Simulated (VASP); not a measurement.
# LaTe (Pm-3m) in VASP: further runs

The runs below take LaTe through single point, relaxation of cell and atoms, with PBEsol.

Everything below comes from runs of VASP 6.6.1. Logs are shortened: lines on timing, memory, paths and dates and some standing lists are left out, and cuts for length are marked.

## (1) The cell of the first run

The structure is cubic, space group Pm-3m (No. 221). The conventional cell has a = 3.872 Å, b = 3.872 Å, c = 3.872 Å, α = 90.00°, β = 90.00°, γ = 90.00°. La (site symmetry m-3m) has 8 Te at 3.35 Å and 6 La at 3.87 Å within 4.4 Å. Te (site symmetry m-3m) has 8 La at 3.35 Å and 6 Te at 3.87 Å within 4.4 Å.

## (2) Single point, PBEsol

Input file INCAR:

```
ALGO = Normal
EDIFF = 1E-6
ENCUT = 520
GGA = PS
ISIF = 2
ISMEAR = -1
LASPH = True
LCHARG = True
LELF = True
LREAL = False
LVHAR = True
LWAVE = False
NBANDS = 16
NELM = 80
PREC = Accurate
SIGMA = 0.05
```

Input file KPOINTS:

```
k-points
0
Gamma
  10 10 10
```

Input file POSCAR:

```
LaTe
1.0
    3.8717409771      0.0000000000      0.0000000000
    0.0000000000      3.8717409771      0.0000000000
    0.0000000000      0.0000000000      3.8717409771
La Te
1 1
Direct
    0.0000000000      0.0000000000      0.0000000000
    0.5000000000      0.5000000000      0.5000000000
```

Potentials or basis: VASP PAW PBE potentials, release 64 (La, Te).

Command:

```
cat potpaw_PBE.64/La/POTCAR potpaw_PBE.64/Te/POTCAR > POTCAR
mpirun -np 1 vasp_std > vasp.out
```

OUTCAR:

```text
EDIFF = 1E-6
   ENCUT = 520
   GGA = PS
   ISIF = 2
   ISMEAR = -1
   LASPH = True
   LREAL = False
   NELM = 80
   PREC = Accurate

 ion  position               nearest neighbor table
   1  0.000  0.000  0.000-   2 3.35   2 3.35   2 3.35   2 3.35   2 3.35   2 3.35   2 3.35   2 3.35

   2  0.500  0.500  0.500-   1 3.35   1 3.35   1 3.35   1 3.35   1 3.35   1 3.35   1 3.35   1 3.35

  LATTYP: Found a simple cubic cell.
 ALAT       =     3.8717409771

  Lattice vectors:

 A1 = (   3.8717409771,   0.0000000000,   0.0000000000)
 A2 = (   0.0000000000,   3.8717409771,   0.0000000000)
 A3 = (   0.0000000000,   0.0000000000,   3.8717409771)

Analysis of symmetry for initial positions (statically):
=====================================================================
 Subroutine PRICEL returns:
 Original cell was already a primitive cell.

 Routine SETGRP: Setting up the symmetry group for a
 simple cubic supercell.

 Subroutine GETGRP returns: Found 48 space group operations
 (whereof 48 operations were pure point group operations)
 out of a pool of 48 trial point group operations.

The static configuration has the point symmetry O_h .

Analysis of symmetry for dynamics (positions and initial velocities):
=====================================================================
 Subroutine PRICEL returns:
 Original cell was already a primitive cell.

 Routine SETGRP: Setting up the symmetry group for a
 simple cubic supercell.

 Subroutine GETGRP returns: Found 48 space group operations
 (whereof 48 operations were pure point group operations)
 out of a pool of 48 trial point group operations.

The dynamic configuration has the point symmetry O_h .

 Subroutine INISYM returns: Found 48 space group operations
 (whereof 48 operations are pure point group operations),
 and found     1 'primitive' translations

----------------------------------------------------------------------------------------

                                     Primitive cell

  volume of cell :      58.0389

  direct lattice vectors                    reciprocal lattice vectors
     3.871740977  0.000000000  0.000000000     0.258281741  0.000000000  0.000000000
     0.000000000  3.871740977  0.000000000     0.000000000  0.258281741  0.000000000
     0.000000000  0.000000000  3.871740977     0.000000000  0.000000000  0.258281741

  length of vectors
     3.871740977  3.871740977  3.871740977     0.258281741  0.258281741  0.258281741

[... 79 lines left out ...]
   NELM   =     80;   NELMIN=  2; NELMDL= -5     # of ELM steps
   EDIFF  = 0.1E-05   stopping-criterion for ELM
   LREAL  =      F    real-space projection
   EDIFFG = 0.1E-04   stopping-criterion for IOM
   NSW    =      0    number of steps for IOM
   IBRION =     -1    ionic relax: 0-MD 1-quasi-New 2-CG
   NFREE  =      0    steps in history (QN), initial steepest desc. (CG)
   ISIF   =      2    stress and relaxation
   ISYM   =      2    0-nonsym 1-usesym 2-fastsym
   POTIM  = 0.5000    time-step for ionic-motion
   TEBEG  =    0.0;   TEEND  =   0.0 temperature during run
   PSTRESS=    0.0 pullay stress
   NELECT =      17.0000    total number of electrons
   NUPDOWN=      -1.0000    fix difference up-down
   EMIN   =  10.00;   EMAX   =-10.00  energy-range for DOS
   EFERMI =   0.00;   METHOD = LEGACY
   ISMEAR =    -1;   SIGMA  =   0.05  broadening in eV -4-tet -1-fermi 0-gaus
   EFERMI_NEDOS =   21; number of points for ismear=-14 and -15
   IALGO  =     38    algorithm
   IMIX   =      4    mixing-type and parameters
     AMIX     =   0.40;   BMIX     =  1.00
     AMIX_MAG =   1.60;   BMIX_MAG =  1.00
  volume/ion in A,a.u.               =      29.02       195.83
  Fermi-wavevector in a.u.,A,eV,Ry     =   1.087222  2.054551 16.082785  1.182051
  Thomas-Fermi vector in A             =   2.223376
   LORBIT       =      0    0 simple, 1 ext, 2 COOP (PROOUT), +10 PAW based schemes
   GGA     = PS    functional components
   LHFCALC =     F    Hartree Fock is set to
   AEXX    =    0.0000 exact exchange contribution
   IVDW    =     0    specifies the selected vdW correction
   LEPSILON=     F    determine dielectric tensor
   LRPA    =     F    only Hartree local field effects (RPA)
 non-spin polarized calculation
  energy-cutoff  :      520.00
  volume of cell :       58.04
 maximum number of plane-waves:      1596
 NGX is ok and might be reduce to    30
   NGX = 15   NGY = 15   NGZ = 15

 number of electron      17.0000001 magnetization

 Free energy of the ion-electron system (eV)
  ---------------------------------------------------
  ext. energy  EPLUGINS =         0.00000000
  ---------------------------------------------------
  free energy    TOTEN  =       -11.90196984 eV

  energy without entropy =      -11.88495511  energy(sigma->0) =      -11.89346248

 E-fermi :   9.4986     XC(G=0): -10.3817

 val. band max:        9.4913037763   @ k =   0.5000   0.3000   0.1000
 cond. band min:       9.5219940008   @ k =   0.3000   0.2000   0.1000
 fundamental gap:      0.0306902246
 Fermi energy:         9.4985905935

 k-point     1 :       0.0000    0.0000    0.0000
  band No.  band energies     occupation
      1     -23.5515      2.00000
      2      -7.0490      2.00000
      3      -7.0490      2.00000
      4      -7.0490      2.00000
      5      -2.8632      2.00000
      6       8.0866      2.00000
[... 433 lines left out ...]
      3      -7.0711      2.00000
      4      -7.0464      2.00000
      5      -1.9683      2.00000
      6       5.1611      2.00000
[... 8 lines left out ...]
     15      11.4986      0.00000
     16      11.5463      0.00000

 [... further k-points ...]

------------------------ aborting loop because EDIFF is reached ----------------------------------------

  FORCE on cell =-STRESS in cart. coord.  units (eV):
  Direction    XX          YY          ZZ          XY          YZ          ZX
  --------------------------------------------------------------------------------------
  -------------------------------------------------------------------------------------
  Total        0.0025974      0.0025974      0.0025974     -0.0000000      0.0000000      0.0000000
  in kB        0.0717009      0.0717009      0.0717009     -0.0000000      0.0000000      0.0000000
  external PRESSURE =       0.0717009 kB  Pullay stress =       0.0000000 kB

 VOLUME and BASIS-vectors are now :
 -----------------------------------------------------------------------------
  energy-cutoff  :      520.00
  volume of cell :       58.04
      direct lattice vectors                 reciprocal lattice vectors
     3.871740977  0.000000000  0.000000000     0.258281741  0.000000000  0.000000000
     0.000000000  3.871740977  0.000000000     0.000000000  0.258281741  0.000000000
     0.000000000  0.000000000  3.871740977     0.000000000  0.000000000  0.258281741

 POSITION                                       TOTAL-FORCE (eV/Angst)
 -----------------------------------------------------------------------------------
      0.00000      0.00000      0.00000         0.000000      0.000000      0.000000
      1.93587      1.93587      1.93587         0.000000      0.000000      0.000000
 -----------------------------------------------------------------------------------
    total drift:                                0.000000     -0.000000     -0.000000

  FREE ENERGIE OF THE ION-ELECTRON SYSTEM (eV)
  ---------------------------------------------------
  free  energy   TOTEN  =       -11.9019698419 eV

  energy  without entropy=      -11.8849551131  energy(sigma->0) =      -11.89346248
```

OSZICAR:

```text
N       E                     dE             d eps       ncg     rms          rms(c)
DAV:   1     0.130492267544E+03    0.13049E+03   -0.58188E+03  1808   0.131E+03
DAV:   2     0.137663869913E+01   -0.12912E+03   -0.11637E+03  2304   0.196E+02
DAV:   3    -0.112047239209E+02   -0.12581E+02   -0.12200E+02  2448   0.921E+01
DAV:   4    -0.119174525727E+02   -0.71273E+00   -0.67312E+00  3216   0.161E+01
DAV:   5    -0.119367712045E+02   -0.19319E-01   -0.19296E-01  2264   0.247E+00    0.407E+00
DAV:   6    -0.119100632686E+02    0.26708E-01   -0.46805E-02  3176   0.205E+00    0.242E+00
DAV:   7    -0.118996249384E+02    0.10438E-01   -0.20396E-02  2464   0.114E+00    0.362E-01
DAV:   8    -0.119007454676E+02   -0.11205E-02   -0.57293E-03  3120   0.527E-01    0.167E-01
DAV:   9    -0.119018518798E+02   -0.11064E-02   -0.54067E-03  2536   0.493E-01    0.520E-02
DAV:  10    -0.119018940851E+02   -0.42205E-04   -0.93965E-04  3496   0.246E-01    0.413E-02
DAV:  11    -0.119019286037E+02   -0.34519E-04   -0.65976E-05  2424   0.502E-02    0.334E-02
DAV:  12    -0.119019522170E+02   -0.23613E-04   -0.64346E-04  2440   0.166E-01    0.233E-02
DAV:  13    -0.119019697068E+02   -0.17490E-04   -0.10184E-04  2720   0.845E-02    0.478E-03
DAV:  14    -0.119019698419E+02   -0.13512E-06   -0.19726E-06  2024   0.866E-03
   1 F= -.11901970E+02 E0= -.11893462E+02  d E =-.170147E-01
```

stdout:

```text
POSCAR found type information on POSCAR LaTe
 POSCAR found :  2 types and       2 ions
 scaLAPACK will be used
 -----------------------------------------------------------------------------
|                                                                             |
|                                                                             |
|     You enforced a specific xc type in the INCAR file but a different       |
|     I HOPE YOU KNOW WHAT YOU ARE DOING!                                     |
|                                                                             |
 -----------------------------------------------------------------------------

 LDA part: xc-table for (Slater+PW92), standard interpolation
 POSCAR, INCAR and KPOINTS ok, starting setup
 FFT: planning ... GRIDC
 FFT: planning ... GRID_SOFT
 FFT: planning ... GRID
 WAVECAR not read
 entering main loop
```

Run time: 34 s. Hardware: 1 thread of Intel Xeon Platinum 8488C (Sapphire Rapids), shared host; peak memory 0.22 GiB.

Results:

```
Free energy            : -11.9020 eV
Pressure               : 0.0 GPa
Band gap on the k mesh : zero (an odd number of electrons rules out a gap without spin polarisation)
```

Levels at points of the mesh, in eV from the Fermi level:
| k point | band 5 | band 6 | band 7 | band 8 | band 9 | band 10 | band 11 | band 12 | band 13 | band 14 |
| --- | --- | --- | --- | --- | --- | --- | --- | --- | --- | --- |
| (0.00, 0.00, 0.00) | -12.36 | -1.41 | -1.41 | -1.41 | -1.34 | -1.34 | 1.65 | 1.65 | 1.65 | 1.86 |
| (0.50, 0.00, 0.00) | -11.04 | -5.53 | -2.27 | -2.27 | -0.43 | 1.06 | 1.56 | 1.66 | 1.66 | 1.76 |
| (0.50, 0.50, 0.00) | -11.42 | -3.62 | -3.62 | -1.06 | -0.82 | 1.33 | 1.33 | 1.60 | 1.60 | 1.61 |
| (0.50, 0.50, 0.50) | -10.65 | -5.10 | -5.10 | -5.10 | 1.69 | 1.69 | 1.69 | 1.95 | 1.95 | 1.95 |

Caveat: the PAW data sets were made with another functional, which shifts forces and pressure a little; spin-orbit coupling is left out, which moves the levels of the heavy elements.

## (3) Relaxation of cell and atoms, PBEsol

This run uses another cell than the first one, of 30.49 Å³/atom.

Input file INCAR:

```
SYSTEM = LaTe
ALGO = Normal ; EDIFF = 1E-6
EDIFFG = -0.01 ; ENCUT = 600
GGA = PS ; IBRION = 2
ISIF = 3 ; ISMEAR = -1
LASPH = .TRUE. ; LCHARG = .FALSE.
LREAL = .FALSE. ; LWAVE = .FALSE.
NELM = 80 ; NSW = 80
PREC = Accurate ; SIGMA = 0.05
```

Input file KPOINTS:

```
k-points
0
G
  10 10 10
  0 0 0
```

Input file POSCAR:

```
LaTe
1.0
    3.9360920000      0.0000000000      0.0000000000
    0.0000000000      3.9360920000      0.0000000000
    0.0000000000      0.0000000000      3.9360920000
La Te
1 1
Direct
    0.0000000000      0.0000000000      0.0000000000
    0.5000000000      0.5000000000      0.5000000000
```

Potentials or basis: VASP PAW PBE potentials, release 64 (La, Te).

Command:

```
cat potpaw_PBE.64/La/POTCAR potpaw_PBE.64/Te/POTCAR > POTCAR
mpirun -np 1 vasp_std > vasp.out
```

Run time: 57 s. Hardware: 1 thread of Intel Xeon Platinum 8488C (Sapphire Rapids), shared host; peak memory 0.24 GiB.

Results (log left out):

```yaml
Free_energy: -11.9024 eV
Relaxed_volume: 29.03 Å³/atom
Relaxed_cell: a = 3.872 Å, b = 3.872 Å, c = 3.872 Å, α = 90.00°, β = 90.00°, γ = 90.00°
Space_group_after_relaxing_to_0.1_Å: Pm-3m (No. 221)
Energy_gained_by_relaxing: 13.8 meV/atom
Ionic_steps: 3
Pressure_after_relaxing: 0.0 GPa
Band_gap_on_the_k_mesh: zero (an odd number of electrons rules out a gap without spin polarisation)
```

Step by step:
| step | energy change (eV) | largest force (eV/Å) | pressure (GPa) | volume (Å³) |
| --- | --- | --- | --- | --- |
| 1 | 0.0000 | 0.0000 | -2.90 | 60.98 |
| 2 | -0.0153 | 0.0000 | 2.24 | 56.24 |
| 3 | -0.0276 | 0.0000 | -0.02 | 58.06 |

Final structure:
```
CELL_PARAMETERS angstrom
3.87231 0.00000 0.00000
0.00000 3.87231 0.00000
0.00000 0.00000 3.87231
ATOMIC_POSITIONS crystal
La 0.00000 0.00000 0.00000
Te 0.50000 0.50000 0.50000
```

Levels at points of the mesh, in eV from the Fermi level:
```csv
k point,band 6,band 7,band 8,band 9,band 10,band 11,band 12
"(0.00, 0.00, 0.00)",-1.41,-1.41,-1.41,-1.33,-1.33,1.65,1.65
"(0.50, 0.00, 0.00)",-5.53,-2.27,-2.27,-0.43,1.06,1.56,1.66
"(0.50, 0.50, 0.00)",-3.62,-3.62,-1.06,-0.82,1.33,1.33,1.60
"(0.50, 0.50, 0.50)",-5.10,-5.10,-5.10,1.69,1.69,1.69,1.95
```

Caveat: the PAW data sets were made with another functional, which shifts forces and pressure a little; spin-orbit coupling is left out, which moves the levels of the heavy elements.

The gap in the log of VASP goes by the Fermi energy; the results here count the filled bands.